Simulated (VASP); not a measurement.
# ZnSi11N15 (a cell with a defect) in VASP: further runs, part 2 of 2

VASP 6.6.1. Earlier steps stand in the parts before.

### Step 4. Single point, LDA

File INCAR:

```
PREC     = Accurate       # precision mode
ENCUT    = 520            # plane-wave cutoff, eV
EDIFF    = 1E-6           # SCF threshold, eV
ISMEAR   = -1             # smearing method
SIGMA    = 0.01           # smearing width, eV
LREAL    = False          # projectors in reciprocal space
LASPH    = True           # aspherical terms in the spheres
NELM     = 120            # most SCF steps
ALGO     = Normal         # electronic algorithm
ISIF     = 2              # what is computed and relaxed
LWAVE    = False          # write WAVECAR
LCHARG   = False          # write CHGCAR
GGA      = CA             # functional
NELECT   = 130.0        
NBANDS   = 84             # bands
GGA_COMPAT= False
```

File KPOINTS:

```
Automatic mesh
0
Gamma
  1 1 1
  0.25 0.25 0.25
```

File POSCAR:

```
ZnSi11N15
1.0
    7.6633883346      0.0000000000      0.0000000000
   -3.8316941673      6.6366889768      0.0000000000
    0.0000000000      0.0000000000      5.8522779955
Si N Zn
11 15 1
Direct
    0.2230428618      0.8133003597      0.3639696330
    0.4009275840      0.2316170723      0.1289498609
    0.8092865648      0.5802438949      0.1286937582
    0.1780349903      0.4051672434      0.3702000633
    0.5888032046      0.7655023153      0.3685019396
    0.7677771633      0.1824806074      0.1280770714
    0.2229251058      0.8131855392      0.8903246475
    0.9295261752      0.7353719542      0.6279203115
    0.1787611878      0.4053556556      0.8836615391
    0.5888735433      0.7660394173      0.8848700084
    0.8106481875      0.1019962695      0.6271753806
    0.3330617787      0.6665220538      0.3798157734
    0.6572182607      0.3257678233      0.1319040086
    0.9606780244      0.6566540735      0.3659722422
    0.2990864201      0.9678158784      0.1273776353
    0.6723658197      0.7040635203      0.1267427535
    0.3411353484      0.3201886357      0.3592402114
    0.0266382253      0.3362910833      0.1263885833
    0.6942777957      0.0290444677      0.3706077195
    0.3330125616      0.6665429487      0.8685922310
    0.9600370863      0.6572679286      0.8907125408
    0.2100442697      0.9156569874      0.6274509372
    0.7147835936      0.7618249339      0.6270966203
    0.3442793201      0.3228866175      0.8980435749
    0.0339419437      0.3178886879      0.6273599287
    0.6932520598      0.0301535440      0.8835260691
    0.3609374248      0.2077778497      0.6288507334
```

Run with:

```bash
$ cat potpaw_LDA.64/Si/POTCAR potpaw_LDA.64/N/POTCAR potpaw_LDA.64/Zn/POTCAR > POTCAR
$ mpirun -np 1 vasp_std > vasp.out
```

Wall time 4.3 min (1 thread of Intel Xeon (Emerald Rapids), shared host); peak memory 0.38 GiB.

The run converged. Its results:

```
Free energy   : -239.9421 eV
Largest force : 0.376 eV/Å
```

Forces on the atoms (eV/Å):
```
Si  -0.071 -0.073  0.054
Si  -0.006  0.132 -0.047
Si  -0.004 -0.080 -0.042
Si  -0.007  0.072  0.024
Si   0.032 -0.019  0.006
Si   0.023  0.071 -0.085
Si  -0.045 -0.087  0.009
Si   0.061 -0.086  0.012
Si   0.032  0.079 -0.036
Si   0.002 -0.046  0.028
Si   0.002  0.144  0.033
N   -0.047 -0.048  0.040
N    0.067  0.095 -0.078
N    0.006  0.267  0.036
N    0.029 -0.138 -0.022
N   -0.053 -0.025  0.030
N    0.044 -0.142  0.009
N   -0.061 -0.066  0.068
N    0.115  0.033 -0.040
N   -0.036 -0.001  0.126
N    0.095  0.259 -0.120
N    0.083  0.051 -0.006
N   -0.126  0.101  0.001
N   -0.001 -0.192 -0.052
N    0.080 -0.229 -0.025
N    0.157 -0.030  0.070
Zn  -0.373 -0.042  0.010
```

Levels at points of the mesh, in eV from the Fermi level:
| k point | band 61 | band 62 | band 63 | band 64 | band 65 | band 66 | band 67 | band 68 | band 69 | band 70 |
| --- | --- | --- | --- | --- | --- | --- | --- | --- | --- | --- |
| (0.25, 0.25, 0.25) | -1.05 | -0.90 | -0.81 | -0.33 | -0.24 | 3.34 | 3.54 | 4.38 | 4.77 | 5.06 |

Caveat: the cell carries a net charge on a neutralising background, which shifts energy and pressure; the cell is charged against a uniform background, so pressure and absolute levels hang on convention.

### Step 5. Single point, PBE

File INCAR:

```
PREC = Accurate ; ENCUT = 520
EDIFF = 1E-6 ; ISMEAR = 0
SIGMA = 0.01 ; LREAL = False
LASPH = True ; NELM = 120
ALGO = Normal ; ISIF = 2
LWAVE = False ; LCHARG = True
GGA = PE ; LELF = True
LVHAR = True ; NBANDS = 84
NELECT = 130.0 ; GGA_COMPAT = False
```

KPOINTS is that of step 4.

Changes to POSCAR since step 4:

```diff
@@ -2,5 +2,5 @@
 1.0
-    7.6633883346      0.0000000000      0.0000000000
-   -3.8316941673      6.6366889768      0.0000000000
-    0.0000000000      0.0000000000      5.8522779955
+    7.6633883300      0.0000000000      0.0000000000
+   -3.8316941700      6.6366889800      0.0000000000
+    0.0000000000      0.0000000000      5.8522780000
 Si N Zn
```

Potentials or basis: VASP PAW PBE potentials, release 64 (Si, N, Zn).

Run with:

```bash
$ cat potpaw_PBE.64/Si/POTCAR potpaw_PBE.64/N/POTCAR potpaw_PBE.64/Zn/POTCAR > POTCAR
$ mpirun -np 1 vasp_std > vasp.out
```

OUTCAR:

```text
PREC = Accurate
   ENCUT = 520
   EDIFF = 1E-6
   ISMEAR = 0
   LREAL = False
   LASPH = True
   NELM = 120
   ISIF = 2
   GGA = PE
   NELECT = 130.0

 ion  position               nearest neighbor table
   1  0.223  0.813  0.364-  12 1.71  15 1.72  14 1.75  22 1.76   8 2.54   7 2.77   4 2.97   5 3.00
                            27 3.08   3 3.08   7 3.08   2 3.11
   2  0.401  0.232  0.129-  17 1.67  24 1.68  13 1.72  15 1.77   3 2.93  27 2.94  27 2.94   4 2.99
                             9 3.00   6 3.02   1 3.11   7 3.12
   3  0.809  0.580  0.129-  13 1.70  14 1.71  21 1.71  16 1.73   6 2.90   2 2.93   5 3.04  10 3.05
                             1 3.08   7 3.09   8 3.11   8 3.12
   4  0.178  0.405  0.370-  17 1.67  12 1.75  18 1.75  25 1.79   9 2.85  27 2.94   1 2.97   5 2.97
                             2 2.99   9 3.00  11 3.01   6 3.07
   5  0.589  0.766  0.369-  12 1.71  16 1.71  19 1.76  23 1.80  11 2.73  10 2.83   4 2.97   1 3.00
                            10 3.02   3 3.04   6 3.11   8 3.13
   6  0.768  0.182  0.128-  13 1.69  18 1.73  19 1.75  26 1.75   3 2.90   2 3.02  11 3.04  11 3.05
                             4 3.07   9 3.08   5 3.11  10 3.12
[... 253 lines left out ...]
      1     -11.9726      2.00000
      2     -11.5104      2.00000
      3     -10.9749      2.00000
      4     -10.5334      2.00000
      5     -10.3097      2.00000
      6      -9.9854      2.00000
[... 469 lines left out ...]
     76      12.0960      0.00000
     77      12.3420      0.00000
 [bands above 77 left out]

------------------------ aborting loop because EDIFF is reached ----------------------------------------

  FORCE on cell =-STRESS in cart. coord.  units (eV):
  Direction    XX          YY          ZZ          XY          YZ          ZX
  --------------------------------------------------------------------------------------
  -------------------------------------------------------------------------------------
  Total        1.7670305      5.1645636      8.2479917     -4.8001657      0.0398244     -0.0014389
  in kB        9.5116831     27.8001387     44.3978102    -25.8386348      0.2143693     -0.0077452
  external PRESSURE =      27.2365440 kB  Pullay stress =       0.0000000 kB

 VOLUME and BASIS-vectors are now :
 -----------------------------------------------------------------------------
  energy-cutoff  :      520.00
  volume of cell :      297.64
      direct lattice vectors                 reciprocal lattice vectors
     7.663388330  0.000000000  0.000000000     0.130490582  0.075338772  0.000000000
    -3.831694170  6.636688980  0.000000000     0.000000000  0.150677545  0.000000000
     0.000000000  0.000000000  5.852278000     0.000000000  0.000000000  0.170873632

 POSITION                                       TOTAL-FORCE (eV/Angst)
 -----------------------------------------------------------------------------------
     -1.40705      5.39762      2.13005        -0.069413     -0.051933      0.045630
      2.18498      1.53717      0.75465        -0.074196      0.093208     -0.051257
      3.97856      3.85090      0.75315        -0.022312     -0.054812     -0.044384
     -0.18813      2.68897      2.16651        -0.033096      0.021665      0.001503
      1.57906      5.08040      2.15658         0.055034     -0.047795      0.019106
      5.18456      1.21107      0.74954         0.084602      0.061903     -0.089415
[... 19 lines left out ...]
      5.19712      0.20012      5.17064         0.007301      0.039498      0.078735
      1.96986      1.37896      3.68021         0.022314      0.002167      0.013634
 -----------------------------------------------------------------------------------
    total drift:                               -0.000272      0.000482      0.000829

  FREE ENERGIE OF THE ION-ELECTRON SYSTEM (eV)
  ---------------------------------------------------
  free  energy   TOTEN  =      -217.0734332593 eV

  energy  without entropy=     -217.0734332593  energy(sigma->0) =     -217.07343326
```

OSZICAR:

```text
N       E                     dE             d eps       ncg     rms          rms(c)
DAV:   1     0.931349135894E+03    0.93135E+03   -0.61189E+04  1008   0.150E+03
DAV:   2    -0.123831319708E+03   -0.10552E+04   -0.98709E+03  1192   0.359E+02
DAV:   3    -0.245338309977E+03   -0.12151E+03   -0.12001E+03  1104   0.132E+02
DAV:   4    -0.250167363180E+03   -0.48291E+01   -0.47930E+01  1248   0.283E+01
DAV:   5    -0.250322968695E+03   -0.15561E+00   -0.15537E+00  1336   0.494E+00    0.414E+01
DAV:   6    -0.216977750666E+03    0.33345E+02   -0.11721E+02  1416   0.551E+01    0.189E+01
DAV:   7    -0.217279183535E+03   -0.30143E+00   -0.17040E+01  1152   0.140E+01    0.992E+00
DAV:   8    -0.217093171439E+03    0.18601E+00   -0.14931E+00  1384   0.614E+00    0.399E+00
DAV:   9    -0.217067028838E+03    0.26143E-01   -0.26647E-01  1424   0.264E+00    0.753E-01
DAV:  10    -0.217069446126E+03   -0.24173E-02   -0.70296E-02  1336   0.120E+00    0.447E-01
DAV:  11    -0.217071960385E+03   -0.25143E-02   -0.88862E-03  1296   0.687E-01    0.233E-01
DAV:  12    -0.217073112367E+03   -0.11520E-02   -0.18938E-03  1360   0.437E-01    0.924E-02
DAV:  13    -0.217073355902E+03   -0.24354E-03   -0.53350E-04  1312   0.210E-01    0.322E-02
DAV:  14    -0.217073408297E+03   -0.52395E-04   -0.10345E-04  1168   0.519E-02    0.167E-02
DAV:  15    -0.217073427166E+03   -0.18869E-04   -0.27840E-05  1200   0.295E-02    0.705E-03
DAV:  16    -0.217073431730E+03   -0.45645E-05   -0.71827E-06  1184   0.252E-02    0.335E-03
DAV:  17    -0.217073432901E+03   -0.11710E-05   -0.16398E-06   760   0.102E-02    0.168E-03
DAV:  18    -0.217073433259E+03   -0.35819E-06   -0.86300E-07   768   0.728E-03
   1 F= -.21707343E+03 E0= -.21707343E+03  d E =-.811032E-53
```

stdout:

```text
POSCAR found type information on POSCAR SiN Zn
 POSCAR found :  3 types and      27 ions
 scaLAPACK will be used
 -----------------------------------------------------------------------------
|                                                                             |
|                                                                             |
|     You have a (more or less) 'large supercell' and for larger cells it     |
|     might be more efficient to use real-space projection operators.         |
|     Therefore, try LREAL= Auto in the INCAR file.                           |
|     Mind: For very accurate calculation, you might also keep the            |
|     reciprocal projection scheme (i.e. LREAL=.FALSE.).                      |
|                                                                             |
 -----------------------------------------------------------------------------

 LDA part: xc-table for (Slater+PW92), standard interpolation
 POSCAR, INCAR and KPOINTS ok, starting setup
 FFT: planning ... GRIDC
 FFT: planning ... GRID_SOFT
 FFT: planning ... GRID
 WAVECAR not read
 entering main loop
 the old and the new charge density differ
 old charge density:   131.00000 new  130.00000
    0.414E+01
```

Run time: 5.3 min. Hardware: 1 thread of Intel Xeon 8481C, shared host; peak memory 0.45 GiB.

Results:

| Property | Result |
| --- | --- |
| Free energy | -217.0734 eV |
| Largest force | 0.160 eV/Å |

Forces on the atoms (eV/Å):
```
Si  -0.069 -0.052  0.046
Si  -0.074  0.093 -0.051
Si  -0.022 -0.055 -0.044
Si  -0.033  0.022  0.002
Si   0.055 -0.048  0.019
Si   0.085  0.062 -0.089
Si  -0.043 -0.069  0.022
Si   0.035 -0.052  0.013
Si   0.008  0.026 -0.012
Si   0.024 -0.071  0.019
Si   0.060  0.114  0.034
N   -0.042 -0.042  0.081
N    0.069  0.078 -0.069
N   -0.018  0.073  0.044
N    0.018 -0.067 -0.025
N    0.011  0.008  0.028
N    0.038  0.018 -0.146
N   -0.109 -0.088  0.067
N   -0.029  0.101 -0.049
N   -0.031  0.007  0.076
N    0.070  0.067 -0.127
N    0.084  0.008 -0.009
N   -0.088 -0.002 -0.001
N   -0.002 -0.023  0.103
N   -0.026 -0.150 -0.025
N    0.007  0.039  0.079
Zn   0.022  0.002  0.014
```

Caveat: the cell carries a net charge on a neutralising background, which shifts energy and pressure; the cell is charged against a uniform background, so pressure and absolute levels hang on convention.
